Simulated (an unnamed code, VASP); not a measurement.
# Hf3Zr2C5 in two plane-wave programs, part 2 of 2

One calculation is typed for both programs; each brings its own data sets and cutoff. How far apart do they land?

VASP 6.6.1 and the unnamed code.

So far: Set-up; VASP: single point, PBE.

**3. The unnamed code: single point, PBE**

Level of this step: the unnamed code beside VASP: Kohn-Sham DFT, plane waves, PBE (unnamed code).

The unnamed code runs on its default PAW (the set named soft_2) files.

The same cell, functional, mesh and smearing now go to the unnamed code, which takes its cutoff from its data sets.

The input, input.yaml:

```yaml
crystal:
  lattice:
    - [3.30629832, 0.0, 0.0]
    - [0.0, 3.30629832, 0.0]
    - [0.0, 0.0, 24.3357856]
  atoms:
    - { symbol: Hf, position: [0.0, 0.0, 0.30818812] }
    - { symbol: Hf, position: [0.0, 0.0, 0.5000808853] }
    - { symbol: Hf, position: [0.0, 0.0, 0.6886807373] }
    - { symbol: C, position: [0.5, 0.5, 0.30818812] }
    - { symbol: C, position: [0.0, 0.0, 0.40409406] }
    - { symbol: C, position: [0.5, 0.5, 0.5001876514] }
    - { symbol: C, position: [0.0, 0.0, 0.5968898809] }
    - { symbol: C, position: [0.5, 0.5, 0.6927223415] }
    - { symbol: Zr, position: [0.5, 0.5, 0.40409406] }
    - { symbol: Zr, position: [0.5, 0.5, 0.5955733216] }
hamiltonian:
  xc: pbe
  pseudopotentials: { kind: paw }
kpoints:
  mp_grid: { grid: [6, 6, 1] }
scf:
  occupations: { method: gaussian, width: 0.1 }
  n_extra_bands: 6
efield:
  axis: 3
  dipole_correction: true
  ramp_width: 0.04
output:
  forces: true
  eigenvalues: true
```

Launch:

```bash
dft run input.yaml --threads 4 --pin off --max-ram 9216MiB --backend cpu --events-out ev --progress --plain --runs-dir out
```

Numbers of over 12 decimals in the logs are rounded to 6 here.

What it wrote:

```text
scf.n_extra_bands = 6 over 61 filled bands (N_el = 122.0): the run solves 67 bands
Engine: dft, aarch64-unknown-linux-gnu
Pseudopotentials: kind: paw
Pseudopotential: Hf, paw, valence charge 26, recommended cutoff 420 eV (normal), Hf.paw
Pseudopotential: C, paw, valence charge 4, recommended cutoff 420 eV (normal), C.paw
Pseudopotential: Zr, paw, valence charge 12, recommended cutoff 420 eV (normal), Zr.paw
Functional definition: PBE
  parameter kappa = 0.804
  parameter beta = 0.066725
  exchange = pbe_x(kappa = kappa, mu = beta*pi^2/3)
  correlation = pbe_c(beta = beta)
Crystal: 10 atoms, lattice volume = 266.029 Å³
Basis set: ecut = 420 eV, 5265 PW (Γ), exchange–correlation on 48×48×360 points (8 copies of the dense FFT grid, shifted against one another)
Bands: 67, of which v1, the nominal top of the filled ones, is band 61 counted from 1 (60 counted from 0)
Symmetry: 8 space group operations
Space group: P4mm (ITA 99), of the structure as read, at distance tolerance 6.4e-5 Å
k-points: 10 of 36
Non-local potential: Hf, projectors of the file, l = 0: 3, l = 1: 2, l = 2: 2, l = 3: 3
Non-local potential: C, projectors of the file, l = 0: 2, l = 1: 2, l = 2: 1
Non-local potential: Zr, projectors of the file, l = 0: 3, l = 1: 2, l = 2: 2, l = 3: 2
PAW form: soft (Blöchl's): semilocal exchange-correlation on the pseudo side does not see the compensation charge
PAW one-centre angular grid: Hf, 590 points (default); XC on 64 Gauss nodes
PAW one-centre angular grid: C, 110 points (default); XC on 64 Gauss nodes
PAW one-centre angular grid: Zr, 590 points (default); XC on 64 Gauss nodes
Initial density: superposition of atomic densities (neutral atoms: chi_scale 0, normalization atom), corrected by the library's trained network
Initial wavefunctions: pseudopotential atomic-orbital guess
Functional: x = pbe(κ = 0.804, μ = 0.219515), c = pbe(β = 0.066725)
SCF iter   1: F=—  HF=-56792.918656 eV  |F-HF|=—  |Δ(HF+E_count)|=         —  Δρ=2.43e-3  dr2=5.16e-2  ethr=1.77e-3  p=-0.022 e·Å  D=-1.47e-2 V/Å  ΔV_dip=0.36 eV  dr2_dipole=1.68e-3  V_vac-E_F(+/−)=4.22/3.86 eV  ⟨swp⟩=6.3  Hψ=2820  notcnv=0
efield: sawtooth ramp at fractional position 0.9805 (placed from the atoms, in the widest stretch of the axis that holds none; the zero of the levels goes with the place), width 0.0400; the density the first Hamiltonian is built on has a dipole p = -0.022 e·Å; the dipole correction subtracts the counter field D = -1.47e-2 V/Å, which shifts the + side's vacuum level by +0.36 eV against the − side's; the planar-averaged density in the ramp window peaks in size at 2.9e-5 e/Å³
preconditioner: auto → LDOS  [insulator: Δε(μ)=0.148 eV  Ē_g=15.559 eV  σ=0.100 eV  W_gap=0.51  n_scr=62 (ndim 8)  ℏωp=24.1 eV  f_vac=0.477  D(μ)=1.75/eV (n_scr^D=8)  ε∞_Penn≈3.4  β→1.0]
SCF iter   2: F=—  HF=-56792.931330 eV  |F-HF|=—  |Δ(HF+E_count)|=   1.27e-2  Δρ=4.34e-3  dr2=1.65e-1  ethr=4.23e-5  p=-0.025 e·Å  D=-1.72e-2 V/Å  ΔV_dip=0.42 eV  dr2_dipole=9.62e-4  V_vac-E_F(+/−)=4.29/3.87 eV  ⟨swp⟩=2.5  Hψ=1457  notcnv=0  defer=14
SCF iter   3: F=—  HF=-56792.909829 eV  |F-HF|=—  |Δ(HF+E_count)|=   2.15e-2  Δρ=6.30e-4  dr2=1.88e-3  ethr=4.23e-5  p=-0.024 e·Å  D=-1.61e-2 V/Å  ΔV_dip=0.39 eV  dr2_dipole=1.31e-5  V_vac-E_F(+/−)=4.26/3.87 eV  ⟨swp⟩=2.0  Hψ=930  notcnv=0  defer=14
SCF iter   4: F=—  HF=-56792.909694 eV  |F-HF|=—  |Δ(HF+E_count)|=   1.35e-4  Δρ=2.11e-4  dr2=1.97e-4  ethr=1.54e-6  p=-0.024 e·Å  D=-1.62e-2 V/Å  ΔV_dip=0.39 eV  dr2_dipole=7.75e-7  V_vac-E_F(+/−)=4.26/3.86 eV  ⟨swp⟩=2.8  Hψ=1304  notcnv=0  defer=11
SCF iter   5: F=—  HF=-56792.909647 eV  |F-HF|=—  |Δ(HF+E_count)|=   4.67e-5  Δρ=5.85e-5  dr2=1.58e-5  ethr=1.62e-7  p=-0.024 e·Å  D=-1.63e-2 V/Å  ΔV_dip=0.40 eV  dr2_dipole=8.88e-7  V_vac-E_F(+/−)=4.26/3.86 eV  ⟨swp⟩=2.5  Hψ=1223  notcnv=0  defer=11
SCF iter   6: F=—  HF=-56792.909961 eV  |F-HF|=—  |Δ(HF+E_count)|=   3.14e-4  Δρ=1.69e-5  dr2=1.15e-6  ethr=1.30e-8  p=-0.024 e·Å  D=-1.63e-2 V/Å  ΔV_dip=0.40 eV  dr2_dipole=3.50e-8  V_vac-E_F(+/−)=4.26/3.86 eV  ⟨swp⟩=2.9  Hψ=1373  notcnv=0  defer=6
SCF iter   7: F=-56792.909961 eV  HF=-56792.909961 eV  |F-HF|=5.04e-9  |Δ(HF+E_count)|=   5.52e-9  Δρ=5.05e-6  dr2=8.01e-8  ethr=8.20e-11  p=-0.024 e·Å  D=-1.63e-2 V/Å  ΔV_dip=0.40 eV  dr2_dipole=3.13e-9  V_vac-E_F(+/−)=4.26/3.86 eV  ⟨swp⟩=10.2  Hψ=4029  notcnv=0
SCF 1 converged in 7 iterations: F = -56792.909961 eV  dr2 = 8.01e-8
  greatest PAW one-centre occupation: 0.998 electrons in one spin orbital (limit 2), on the Hf atom at site 1 (counted from 0), in its partial waves of l = 0
SCF converged after 7 iterations
Free energy (F): -56792.909961 eV
Harris-Foulkes:  -56792.909961 eV  (|F-HF|=5.04e-9)
Internal energy: -56792.900104 eV  (E = F + TS)
E sigma→0 (E₀):  -56792.905033 eV
Entropy (-TS):   -0.009857 eV (-0.986 meV/atom)
Fermi energy:    6.454215 eV
Dipole field:    D = -0.016355 V/Å  (p = -0.024045 e·Å, saw-weighted, corrected)
Work function:   Φ+ = 4.2613 eV   Φ− = 3.8633 eV
Levels:          The Fermi level and band energies are counted from a zero that moves with the ramp; work functions are not
--- Per-component energies (eV) ---
  E_band       = -1247.508145
  E_kinetic    = 2369.260132
  E_local      = -145357.780393  (includes V_loc(G=0)·N_el)
  E_nonlocal   = -3443.552023
  E_hartree    = 71290.892105
  E_xc         = -1465.034268
  E_vxc        = -1480.148109  (∫ρ·V_xc dr)
  E_paw        = -27181.656974  (= ΣΔE_a)
  E_vpaw       = 4082.945815  (= ΣTr[D̂ρ^β])
  E_aug_tail   = 0.000081  (compensation charges beyond the density's cutoff)
  E_efield     = 0.000197  (sawtooth field / dipole correction)
  E_vefield    = -0.051551  (∫n·V_field dr)
  E_ewald      = 46994.971041
  E_smearing   = -0.009857  (= −TS)
  E_closure    = 0.000000  (closes the sum)
  Σ components = -56792.909961   (vs F -56792.909961, Δ=0.00e0)
--- Forces (eV/Å), atoms counted from 1 ---
  atom   1  Hf     0.00000000     0.00000000     1.26329290
  atom   2  Hf    -0.00000000     0.00000000    -0.02636242
  atom   3  Hf     0.00000000     0.00000000     0.08290720
  atom   4  C      0.00000000     0.00000000    -0.69965487
  atom   5  C      0.00000000     0.00000000    -0.62657890
  atom   6  C      0.00000000     0.00000000    -0.02580399
  atom   7  C      0.00000000     0.00000000    -0.03479043
  atom   8  C      0.00000000     0.00000000    -0.03856701
  atom   9  Zr     0.00000000     0.00000000     0.13438264
  atom  10  Zr     0.00000000     0.00000000    -0.02875694
  max |Σ_I F_I| component: 6.82e-5 eV/Å
--- Band table (eV; the first three rows and the last of 10) ---
  k-point 0: bands = [... 57 lower, 6.3324, 6.5576, 6.5576, 7.0202, 7.0202, 7.0393, 7.6092, 7.6092, ... 2 higher]
  k-point 1: bands = [... 57 lower, 5.5972, 5.6716, 6.0300, 6.2757, 7.2992, 7.4918, 8.0095, 8.1409, ... 2 higher]
  k-point 2: bands = [... 57 lower, 4.6807, 4.7309, 4.9416, 4.9609, 8.5455, 8.8988, 9.1758, 9.3305, ... 2 higher]
  k-point 9: bands = [... 57 lower, 5.9849, 5.9849, 6.2800, 6.2818, 6.2818, 7.0477, 7.9042, 7.9042, ... 2 higher]
```

The job ended after 4.6 s (4 threads of Arm Neoverse V2, shared host; peak memory 0.75 GiB; 16 s of CPU time).

In the SCF lines HF is the Harris–Foulkes energy and dr2 the Hartree energy of the density residual, in eV; the loop may stop once dr2 is under the threshold and the program's other checks hold. Hψ counts applications of the Hamiltonian.

**4. Side by side**

Known differences besides the PAW data sets themselves: the data sets hold 122 valence electrons in the unnamed code (default PAW (the set named soft_2) files) and 56 in VASP; the cutoff is 420 eV in the unnamed code and 400 eV in VASP (PREC = Normal); VASP leaves aspherical gradient terms in its spheres out (LASPH is not set), the unnamed code keeps them. Total energies have different zeros and are not compared.

The two programs side by side:

```csv
quantity,unnamed code,VASP,difference
"work function, lower of the two faces (eV)",3.86,3.85,+0.01
"work function, higher of the two faces (eV)",4.26,4.24,+0.02
```

Forces (eV/Å; atoms numbered as in POSCAR):

```csv
atom,"unnamed code x, y, z","VASP x, y, z"
Hf1,"0.000, 0.000, 1.263","0.000, 0.000, 1.388"
Hf2,"0.000, 0.000, -0.026","0.000, 0.000, -0.025"
Hf3,"0.000, 0.000, 0.083","0.000, 0.000, -0.012"
C4,"0.000, 0.000, -0.700","0.000, 0.000, -0.740"
C5,"0.000, 0.000, -0.627","0.000, 0.000, -0.669"
C6,"0.000, 0.000, -0.026","0.000, 0.000, -0.026"
C7,"0.000, 0.000, -0.035","0.000, 0.000, -0.012"
C8,"0.000, 0.000, -0.039","0.000, 0.000, -0.010"
Zr9,"0.000, 0.000, 0.134","0.000, 0.000, 0.112"
Zr10,"0.000, 0.000, -0.029","0.000, 0.000, -0.007"
```

The forces differ by 32 meV/Å r.m.s., which is 10.2 % of the r.m.s. force of 0.31 eV/Å (both taken over all components).

**5. Further runs**

The difference is large enough to ask for its cause, so further runs change the set-up of one program at a time, as the table lists.

```csv
run,r.m.s. force difference (% of the r.m.s. force)
as above,10
The unnamed code's larger PAW set (cutoff 800 eV),10
norm-conserving potentials (cutoff 1143 eV),11
```

Wall times of the further runs, in the table's order: the unnamed code 32 s and the unnamed code 43 s, on 4 threads of Arm Neoverse V2, shared host.

**6. Summary of results**

- r.m.s. force difference (single point, PBE): 10 % of the r.m.s. force

The r.m.s. force difference is 10 % of the r.m.s. force (single point, PBE), beyond the 3 % picked in this series as the mark of a large difference. For single point, PBE: no further run halves the r.m.s. force difference; only the unnamed code's side was varied, and the unnamed code's runs with other potentials lie closer to each other than to VASP, which for this quantity points to VASP's side; this was not tested here. Differences of this kind measure data sets and numerical settings, not the functional's error against experiment.

[Lines on the potential files, build, host, timing and source positions are cut from VASP's logs without a mark.]

[Logs are printed without paths, hosts, clocks, repeated set-up lines and the standing remarks that a program may print on its own settings, such as how far it seeks lower states.]

[Hosts, paths, dates, database ids (printed as entryN), source tags and the programs' standing remarks are cut or masked in the printed files.]
